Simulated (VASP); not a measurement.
# MnCo (Pm-3m) in VASP: a series of runs, part 2 of 2

VASP 6.6.1. Earlier steps stand in the parts before.

## (3) Single point, PBEsol, collinear spin, typed start

This run uses another cell than the first one, of 11.00 Å³/atom, 1.029 times its volume.

INCAR

```
ALGO     = Normal         # electronic algorithm
EDIFF    = 1E-6           # SCF threshold, eV
ENCUT    = 520            # plane-wave cutoff, eV
GGA      = PS             # functional
ISIF     = 2              # what is computed and relaxed
ISMEAR   = -1             # smearing method
ISPIN    = 2              # spin polarisation
LASPH    = T              # aspherical terms in the spheres
LCHARG   = F              # write CHGCAR
LMAXMIX  = 4              # l up to which the mixer works
LORBIT   = 11             # projections on sites
LREAL    = F              # projectors in reciprocal space
LWAVE    = F              # write WAVECAR
MAGMOM   = 4 2.5          # initial moments
NBANDS   = 22             # bands
NELM     = 150            # most SCF steps
PREC     = Accurate       # precision mode
SIGMA    = 0.1            # smearing width, eV
```

KPOINTS

```
k-points
0
Gamma
  10 10 10
```

POSCAR

```
MnCo
1.0
    2.8019397436      0.0000000000      0.0000000000
    0.0000000000      2.8019397436      0.0000000000
    0.0000000000      0.0000000000      2.8019397436
Mn Co
1 1
Direct
    0.0000000000      0.0000000000      0.0000000000
    0.5000000000      0.5000000000      0.5000000000
```

Potentials or basis: VASP PAW PBE potentials, release 64 (Mn_pv, Co).

Launch:

```sh
$ cat potpaw_PBE.64/Mn_pv/POTCAR potpaw_PBE.64/Co/POTCAR > POTCAR
$ mpirun -np 1 vasp_std > vasp.out
```

It took 34 s on 1 thread of Intel Xeon 6975P-C, shared host; peak memory 0.18 GiB.

Results (log left out):

- Free energy: -17.4106 eV
- Pressure: 1.7 GPa
- Band gap on the k mesh: none (metal or under the smearing width)
- Net moment: 3.98 μB per cell
- Site moments: Mn +2.70; Co +1.24 μB
- Valence electrons inside the program's atomic spheres: Mn 11.82; Co 8.40

Levels at points of the mesh, in eV from the Fermi level:
Spin up:
| k point | band 10 | band 11 | band 12 | band 13 | band 14 | band 15 | band 16 | band 17 |
| --- | --- | --- | --- | --- | --- | --- | --- | --- |
| (0.00, 0.00, 0.00) | -1.05 | -1.05 | 0.28 | 0.28 | 0.28 | 9.83 | 9.83 | 9.83 |
| (0.50, 0.00, 0.00) | -1.76 | -1.76 | -1.37 | -0.81 | -0.26 | 0.82 | 16.95 | 17.19 |
| (0.50, 0.50, 0.00) | -0.77 | -0.32 | 0.23 | 0.23 | 0.54 | 0.54 | 7.46 | 7.77 |
| (0.50, 0.50, 0.50) | -1.27 | -1.27 | -0.27 | -0.27 | 8.57 | 8.57 | 8.57 | 8.93 |
Spin down:
| k point | band 5 | band 6 | band 7 | band 8 | band 9 | band 10 | band 11 | band 12 | band 13 | band 14 |
| --- | --- | --- | --- | --- | --- | --- | --- | --- | --- | --- |
| (0.00, 0.00, 0.00) | -3.55 | -3.55 | -1.03 | -1.03 | -1.03 | 1.39 | 1.39 | 2.48 | 2.48 | 2.48 |
| (0.50, 0.00, 0.00) | -4.15 | -1.76 | -1.12 | -1.12 | -0.59 | -0.37 | 0.51 | 0.51 | 1.37 | 1.74 |
| (0.50, 0.50, 0.00) | -4.03 | -2.21 | -2.21 | 0.56 | 0.56 | 0.63 | 0.82 | 1.54 | 2.62 | 2.62 |
| (0.50, 0.50, 0.50) | -2.53 | -2.53 | -1.87 | -1.87 | -1.87 | 0.67 | 0.67 | 2.74 | 2.74 | 9.38 |

Caveat: the PAW data sets were made with another functional, which shifts forces and pressure a little.

## (4) Single point, PBEsol, collinear spin, typed start

This run uses another cell than the first one, of 11.31 Å³/atom, 1.058 times its volume.

INCAR

```
SYSTEM = MnCo
ALGO = Normal ; EDIFF = 1E-6
ENCUT = 520 ; GGA = PS
ISIF = 2 ; ISMEAR = -1
ISPIN = 2 ; LASPH = .TRUE.
LCHARG = .FALSE. ; LMAXMIX = 4
LORBIT = 11 ; LREAL = .FALSE.
LWAVE = .FALSE. ; MAGMOM = 4 2.5
NBANDS = 22 ; NELM = 150
PREC = Accurate ; SIGMA = 0.1
```

KPOINTS

```
k-points
0
G
  10 10 10
  0 0 0
```

POSCAR

```
MnCo
1.0
    2.8280057962      0.0000000000      0.0000000000
    0.0000000000      2.8280057962      0.0000000000
    0.0000000000      0.0000000000      2.8280057962
Mn Co
1 1
Direct
    0.0000000000      0.0000000000      0.0000000000
    0.5000000000      0.5000000000      0.5000000000
```

Potentials or basis: VASP PAW PBE potentials, release 64 (Mn_pv, Co).

Launch:

```sh
$ cat potpaw_PBE.64/Mn_pv/POTCAR potpaw_PBE.64/Co/POTCAR > POTCAR
$ mpirun -np 1 vasp_std > vasp.out
```

OUTCAR:

```text
SYSTEM = MnCo
   EDIFF = 1E-6
   ENCUT = 520
   GGA = PS
   ISIF = 2
   ISMEAR = -1
   ISPIN = 2
   LASPH = .TRUE.
   LORBIT = 11
   LREAL = .FALSE.
   NELM = 150
   PREC = Accurate

 ion  position               nearest neighbor table
   1  0.000  0.000  0.000-   2 2.45   2 2.45   2 2.45   2 2.45   2 2.45   2 2.45   2 2.45   2 2.45

   2  0.500  0.500  0.500-   1 2.45   1 2.45   1 2.45   1 2.45   1 2.45   1 2.45   1 2.45   1 2.45

  LATTYP: Found a simple cubic cell.
 ALAT       =     2.8280057962

  Lattice vectors:

 A1 = (   2.8280057962,   0.0000000000,   0.0000000000)
 A2 = (   0.0000000000,   2.8280057962,   0.0000000000)
 A3 = (   0.0000000000,   0.0000000000,   2.8280057962)

Analysis of symmetry for initial positions (statically):
=====================================================================
[... 1416 lines left out ...]
      direct lattice vectors                 reciprocal lattice vectors
     2.828005796  0.000000000  0.000000000     0.353606065  0.000000000  0.000000000
     0.000000000  2.828005796  0.000000000     0.000000000  0.353606065  0.000000000
     0.000000000  0.000000000  2.828005796     0.000000000  0.000000000  0.353606065

 POSITION                                       TOTAL-FORCE (eV/Angst)
 -----------------------------------------------------------------------------------
      0.00000      0.00000      0.00000         0.000000      0.000000      0.000000
      1.41400      1.41400      1.41400         0.000000      0.000000      0.000000
 -----------------------------------------------------------------------------------
    total drift:                                0.000000      0.000000     -0.000000

  FREE ENERGIE OF THE ION-ELECTRON SYSTEM (eV)
  ---------------------------------------------------
  free  energy   TOTEN  =       -17.4057346041 eV

  energy  without entropy=      -17.3487543805  energy(sigma->0) =      -17.37724449

 total charge

# of ion       s       p       d       tot
------------------------------------------
    1        0.377   6.347   5.047  11.770
    2        0.508   0.535   7.300   8.343
--------------------------------------------------
tot          0.885   6.882  12.347  20.113

 magnetization (x)

# of ion       s       p       d       tot
------------------------------------------
    1       -0.000  -0.009   2.764   2.755
    2       -0.011  -0.030   1.262   1.221
--------------------------------------------------
tot         -0.011  -0.039   4.026   3.976
```

OSZICAR:

```text
N       E                     dE             d eps       ncg     rms          rms(c)
DAV:   1     0.161765005037E+03    0.16177E+03   -0.11152E+04  5216   0.133E+03
DAV:   2    -0.122688046544E+02   -0.17403E+03   -0.16488E+03  5012   0.317E+02
DAV:   3    -0.191897841983E+02   -0.69210E+01   -0.68337E+01  5462   0.727E+01
DAV:   4    -0.192754842249E+02   -0.85700E-01   -0.85666E-01  5730   0.762E+00
DAV:   5    -0.192779683105E+02   -0.24841E-02   -0.24840E-02  5786   0.135E+00    0.195E+01
DAV:   6    -0.174549600079E+02    0.18230E+01   -0.86512E+00  5546   0.489E+01    0.870E+00
DAV:   7    -0.185011893286E+02   -0.10462E+01   -0.49302E+00  5588   0.347E+01    0.154E+01
DAV:   8    -0.174111487636E+02    0.10900E+01   -0.37334E+00  6350   0.239E+01    0.343E+00
DAV:   9    -0.174162652457E+02   -0.51165E-02   -0.57153E-02  5858   0.264E+00    0.171E+00
DAV:  10    -0.174057825172E+02    0.10483E-01   -0.11156E-02  7132   0.108E+00    0.524E-01
DAV:  11    -0.174055375852E+02    0.24493E-03   -0.14558E-03  6160   0.468E-01    0.153E-01
DAV:  12    -0.174057372891E+02   -0.19970E-03   -0.19124E-04  7176   0.200E-01    0.729E-02
DAV:  13    -0.174057346796E+02    0.26095E-05   -0.40630E-05  6910   0.985E-02    0.318E-02
DAV:  14    -0.174057346041E+02    0.75526E-07   -0.72318E-06  4934   0.322E-02
   1 F= -.17405735E+02 E0= -.17377244E+02  d E =-.569802E-01  mag=     4.0094
```

It took 36 s on 1 thread of Intel Xeon 6975P-C, shared host; peak memory 0.18 GiB.

Results:

```yaml
Free_energy: -17.4057 eV
Pressure: -4.2 GPa
Band_gap_on_the_k_mesh: none (metal or under the smearing width)
Net_moment: 4.01 μB per cell
Site_moments: Mn +2.75; Co +1.22 μB
Valence_electrons_inside_the_program's_atomic_spheres: Mn 11.77; Co 8.34
```

Caveat: the PAW data sets were made with another functional, which shifts forces and pressure a little.

## (5) Summary

```csv
cell,gap on the mesh (eV),pressure (GPa),moment (μB)
"Pm-3m, 10.69 Å³/atom",none,8.6,3.94
"Pm-3m, 11.0 Å³/atom",none,1.7,3.98
"Pm-3m, 11.31 Å³/atom",none,-4.2,4.01
```

Alike in all rows: task single point; level PBEsol; potentials or basis VASP PAW PBE potentials, release 64 (Mn_pv, Co); spin collinear, typed start; k mesh 10 × 10 × 10; cutoff (eV) 520; smearing fermi-dirac 0.1 eV.

Every run on the cell as given and a fine mesh finds a metal.

Caveats: the PAW data sets were made with another functional, which shifts forces and pressure a little.

Total energies depend on the potentials used, so only differences within one code and one set of settings carry meaning.
